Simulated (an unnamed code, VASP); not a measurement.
**HfO2 in two plane-wave programs**

Wanted: the spread between two codes on one cell, functional and k mesh. The cell is taken from a series of runs on this material, whose earlier steps may have relaxed, scaled, displaced or heated it; both programs get it as it stands.

Calculated with the unnamed code; plane waves, with VASP 6.6.1 beside it; PBEsol.

**1. Set-up**

It takes space group I4/mmm (No. 139, tetragonal). Conventional cell: a = 3.592 Å, b = 3.592 Å, c = 4.843 Å, α = 90.00°, β = 90.00°, γ = 90.00°. O has 4 Hf at 2.17 Å nearest. Nearest to Hf lie 8 O at 2.17 Å. Farther neighbours and most contacts between anions are not listed.

**2. The unnamed code: zone-centre phonons, PBEsol**

The unnamed code runs on its PAW soft_1 files.

Second derivatives magnify differences that forces hide, and they need a tight electronic threshold.

Input file input.yaml:

```yaml
crystal:
  lattice:
    - [0.0, 2.5396819082, 2.4213642744]
    - [2.5396819082, 0.0, 2.4213642744]
    - [2.5396819082, 2.5396819082, 0.0]
  atoms:
    - { symbol: O, position: [0.25, 0.25, 0.25] }
    - { symbol: O, position: [0.75, 0.75, 0.75] }
    - { symbol: Hf, position: [0.0, 0.0, 0.0] }
kpoints:
  mp_grid: { grid: [8, 8, 8] }
hamiltonian:
  xc: pbesol
  pseudopotentials: { kind: paw, paw: { folder: soft_1 }, xc_functional: pbe }
scf:
  occupations: { method: fixed }
output:
  eigenvalues: true
phonons:
  method: dfpt
  dielectric: true
  rigid_motions: translations
```

On the command line:

```bash
$ dft run input.yaml --threads 4 --pin off --max-ram 10240MiB --backend cpu --events-out ev --progress --plain --runs-dir out
```

Numbers of over 12 decimals in the logs are rounded to 6 here.

The log of the run:

```text
Engine: dft, aarch64-unknown-linux-gnu
Pseudopotentials: kind: paw
Pseudopotential: O, paw, valence charge 6, recommended cutoff 420 eV (normal), soft_1/O.paw
Pseudopotential: Hf, paw, valence charge 26, recommended cutoff 420 eV (normal), soft_1/Hf.paw
Functional definition: PBEsol
  exchange = pbesol_x
  correlation = pbesol_c
Crystal: 3 atoms, lattice volume = 31.236 Å³
Basis set: ecut = 420 eV, 605 PW (Γ), exchange–correlation on 60×60×60 points (8 copies of the dense FFT grid, shifted against one another)
Bands: 23, of which v1, the nominal top of the filled ones, is band 19 counted from 1 (18 counted from 0)
Symmetry: 16 space group operations
k-points: 260 of 512 (irreducible under 1 space group operation, time reversal used)
Non-local potential: O, projectors of the file, l = 0: 2, l = 1: 2, l = 2: 1
Non-local potential: Hf, projectors of the file, l = 0: 3, l = 1: 2, l = 2: 2, l = 3: 3
PAW form: soft (Blöchl's): semilocal exchange-correlation on the pseudo side does not see the compensation charge
PAW frozen core: O, regenerated for the run's functional, and the local potential with it (the file was generated under x = pbe(κ = 0.804, μ = 0.219515), c = pbe(β = 0.066725))
PAW frozen core: Hf, regenerated for the run's functional, and the local potential with it (the file was generated under x = pbe(κ = 0.804, μ = 0.219515), c = pbe(β = 0.066725))
PAW one-centre angular grid: O, 110 points (default); XC on 64 Gauss nodes
PAW one-centre angular grid: Hf, 590 points (default); XC on 64 Gauss nodes
Initial density: superposition of atomic densities (chi_scale 0.1, normalization cell, long waves kept (reshape's long-wave potential 0.00 eV rms))
Initial wavefunctions: pseudopotential atomic-orbital guess
Functional: x = pbesol(κ = 0.804, μ = 0.123457), c = pbesol(β = 0.046)
SCF iter   1: F=—  HF=-16726.353551 eV  |F-HF|=—  |Δ(HF+E_count)|=         —  Δρ=9.07e-2  dr2=1.91e0  ethr=3.10e-3  ⟨swp⟩=4.1  Hψ=19787  notcnv=0  defer=504
preconditioner: auto → none  [insulator: Δε(μ)=2.501 eV  Ē_g=19.409 eV  n_scr=14 (ndim 8)  ℏωp=39.9 eV  f_vac=0.000  ε∞_Penn≈5.2]
SCF iter   2: F=—  HF=-16725.836748 eV  |F-HF|=—  |Δ(HF+E_count)|=   5.17e-1  Δρ=3.63e-2  dr2=3.45e-1  ethr=3.10e-3  ⟨swp⟩=2.1  Hψ=14000  notcnv=0  defer=487
SCF iter   3: F=—  HF=-16725.775196 eV  |F-HF|=—  |Δ(HF+E_count)|=   6.16e-2  Δρ=2.63e-2  dr2=1.16e-1  ethr=9.07e-4  ⟨swp⟩=2.0  Hψ=10399  notcnv=0  defer=520
SCF iter   4: F=—  HF=-16725.756202 eV  |F-HF|=—  |Δ(HF+E_count)|=   1.90e-2  Δρ=5.69e-3  dr2=5.00e-3  ethr=3.04e-4  ⟨swp⟩=2.8  Hψ=11976  notcnv=0  defer=520
SCF iter   5: F=—  HF=-16725.759033 eV  |F-HF|=—  |Δ(HF+E_count)|=   2.83e-3  Δρ=2.65e-3  dr2=7.32e-4  ethr=1.32e-5  ⟨swp⟩=2.0  Hψ=12126  notcnv=0  defer=520
SCF iter   6: F=—  HF=-16725.759386 eV  |F-HF|=—  |Δ(HF+E_count)|=   3.53e-4  Δρ=2.14e-4  dr2=4.57e-6  ethr=1.93e-6  ⟨swp⟩=2.0  Hψ=9888  notcnv=0  defer=519
SCF iter   7: F=—  HF=-16725.759380 eV  |F-HF|=—  |Δ(HF+E_count)|=   5.13e-6  Δρ=1.68e-5  dr2=6.02e-8  ethr=1.20e-8  ⟨swp⟩=2.1  Hψ=11005  notcnv=0  defer=2
SCF iter   8: F=—  HF=-16725.759381 eV  |F-HF|=—  |Δ(HF+E_count)|=   6.97e-7  Δρ=2.09e-6  dr2=5.62e-10  ethr=1.58e-10  ⟨swp⟩=2.2  Hψ=11007  notcnv=0
SCF iter   9: F=-16725.759381 eV  HF=-16725.759381 eV  |F-HF|=3.64e-12  |Δ(HF+E_count)|=  7.46e-10  Δρ=2.93e-7  dr2=1.32e-11  ethr=1.00e-12  ⟨swp⟩=8.8  Hψ=41338  notcnv=0
SCF 1 converged in 9 iterations: F = -16725.759381 eV  dr2 = 1.32e-11
  greatest PAW one-centre occupation: 0.999 electrons in one spin orbital (limit 2), on the Hf atom at site 2 (counted from 0), in its partial waves of l = 3
NSCF: frozen V_eff on 3 k-points
DFPT response loops at Γ: preconditioner auto → none (the input reference at scf.mixing.eps_inf says where Resta's filter doesn't serve); β = 0.50; Broyden in place of MSR1
SCF converged after 9 iterations
Free energy (F): -16725.759381 eV
Harris-Foulkes:  -16725.759381 eV  (|F-HF|=3.64e-12)
Internal energy: -16725.759381 eV  (E = F + TS)
E sigma→0 (E₀):  -16725.759381 eV
Fermi energy:    15.889217 eV
--- Per-component energies (eV) ---
  E_band       = 35.408712
  E_kinetic    = 745.297517
  E_local      = -6854.034010  (includes V_loc(G=0)·N_el)
  E_nonlocal   = 176.980600
  E_hartree    = 3278.969885
  E_xc         = -406.766584
  E_vxc        = -437.249373  (∫ρ·V_xc dr)
  E_paw        = -7893.541476  (= ΣΔE_a)
  E_vpaw       = -153.527198  (= ΣTr[D̂ρ^β])
  E_aug_tail   = 0.001680  (compensation charges beyond the density's cutoff)
  E_ewald      = -5773.988623
  E_core_change = 1.321632  (= ΣΔE_core)
  E_smearing   = -0.000000  (= −TS)
  E_closure    = -0.000000  (closes the sum)
  Σ components = -16725.759381   (vs F -16725.759381, Δ=0.00e0)
--- Band table (eV; the first three rows and the last of 260) ---
  k-point 0: bands = [... 15 lower, 9.8210, 14.6514, 14.6514, 15.3206, 19.0823, 19.4873, 21.5659, 26.3917]
  k-point 1: bands = [... 15 lower, 10.2747, 14.2370, 14.3531, 14.9326, 19.4476, 19.7984, 22.1407, 25.6252]
  k-point 2: bands = [... 15 lower, 11.3462, 13.3871, 13.8528, 14.2327, 20.0475, 20.1970, 22.6805, 25.0592]
  k-point 259: bands = [... 15 lower, 12.3107, 12.6498, 13.5796, 13.6452, 20.0583, 20.2619, 22.7855, 24.3977]
--- Phonons (Γ-DFPT): 4 representative perturbations + reference, on 260 of 512 k-points (Σ response iterations 16) ---
  k mesh reduced under 1 symmetry operation, with k and −k counted as one. Each operation leaves every solved perturbation unchanged. A smaller set is not considered because the run solves the response to a homogeneous field
  ASR residual: 5.973e-5 → 0.000e0 eV/Å²; symmetrization residual: 9.572e-6 eV/Å²
  ASR residual per site (eV/Å²): 5.97e-5 5.97e-5 3.50e-5
  Γ frequencies (cm⁻¹): 0.00 0.00 0.00 258.50 258.50 262.28 573.19 573.19 658.91
  ε∞ (high-frequency dielectric tensor):
        5.503686     0.000000    -0.000000
        0.000000     5.503686    -0.000000
        0.000000     0.000000     5.182961
  ε⁰ (static dielectric tensor: ions relaxed, cell fixed):
       33.649411     0.000000    -0.000000
        0.000000    33.649411     0.000000
       -0.000000     0.000000    29.527104
  ε⁰ − ε∞ (ionic part):
       28.145724     0.000000    -0.000000
        0.000000    28.145724     0.000000
       -0.000000     0.000000    24.344143
  softest optical mode at Γ: 258.50 cm⁻¹; the repairs (sum rule, projections) moved no ω² at Γ by more than (1.57 cm⁻¹)²
  Born effective charges Z* (e; rows j = field, columns β = displacement):
    site 0:
        -2.84578    0.00000    0.00000
         0.00000   -2.84578   -0.00000
         0.00000   -0.00000   -2.68537
    site 1:
        -2.84578    0.00000    0.00000
         0.00000   -2.84578    0.00000
         0.00000   -0.00000   -2.68537
    site 2:
         5.69156    0.00000    0.00000
         0.00000    5.69156   -0.00000
         0.00000    0.00000    5.37073
  Z* charge neutrality: 4.235e-6 e pre-enforcement
  k-mesh period / interband length: 28.1 Å / 1.37 Å = 20.46 at k = (0.0000, 0.0000, 0.0000), direct gap 3.762 eV — 14 or more, which is no proof of convergence
  optical modes at Γ without the LO–TO term, one row a degenerate level:
      ω (cm⁻¹)  modes    IR ((D/Å)²/amu)
        258.50      2            55.0867
        262.28      1            24.5257
        573.19      2             0.0000
        658.91      1             0.0000
  optical modes at Γ + LO–TO along q̂ = [1.0000, 0.0000, 0.0000]:
      ω (cm⁻¹)  modes    IR ((D/Å)²/amu)
        258.50      1            27.5433
        262.28      1            24.5257
[...]
optical modes at Γ + LO–TO along q̂ = [0.0000, 1.0000, 0.0000]:
      ω (cm⁻¹)  modes    IR ((D/Å)²/amu)
[...]
262.28      1            24.5257
        573.19      2             0.0000
        639.17      1            27.5433
        658.91      1             0.0000
  optical modes at Γ + LO–TO along q̂ = [0.0000, 0.0000, 1.0000]:
      ω (cm⁻¹)  modes    IR ((D/Å)²/amu)
        258.50      2            55.0867
        573.19      2             0.0000
        626.02      1            24.5257
        658.91      1             0.0000
```

The job ended after 37 s (4 threads of Arm Neoverse V2, shared host; peak memory 1 GiB).

In the SCF lines HF is the Harris–Foulkes energy and dr2 the Hartree energy of the density residual, in eV; the loop may stop once dr2 is under the threshold and the program's other checks hold. Hψ counts applications of the Hamiltonian.

(Continued in part 2 of 3.)

[Lines on the potential files, build, host, timing and source positions are cut from VASP's logs without a mark.]

[Logs are printed without paths, hosts, clocks, repeated set-up lines and the standing remarks that a program may print on its own settings, such as how far it seeks lower states.]

[Hosts, paths, dates, database ids (printed as entryN), source tags and the programs' standing remarks are cut or masked in the printed files.]

[VASP runs that did not converge can be left out without a line of their own.]
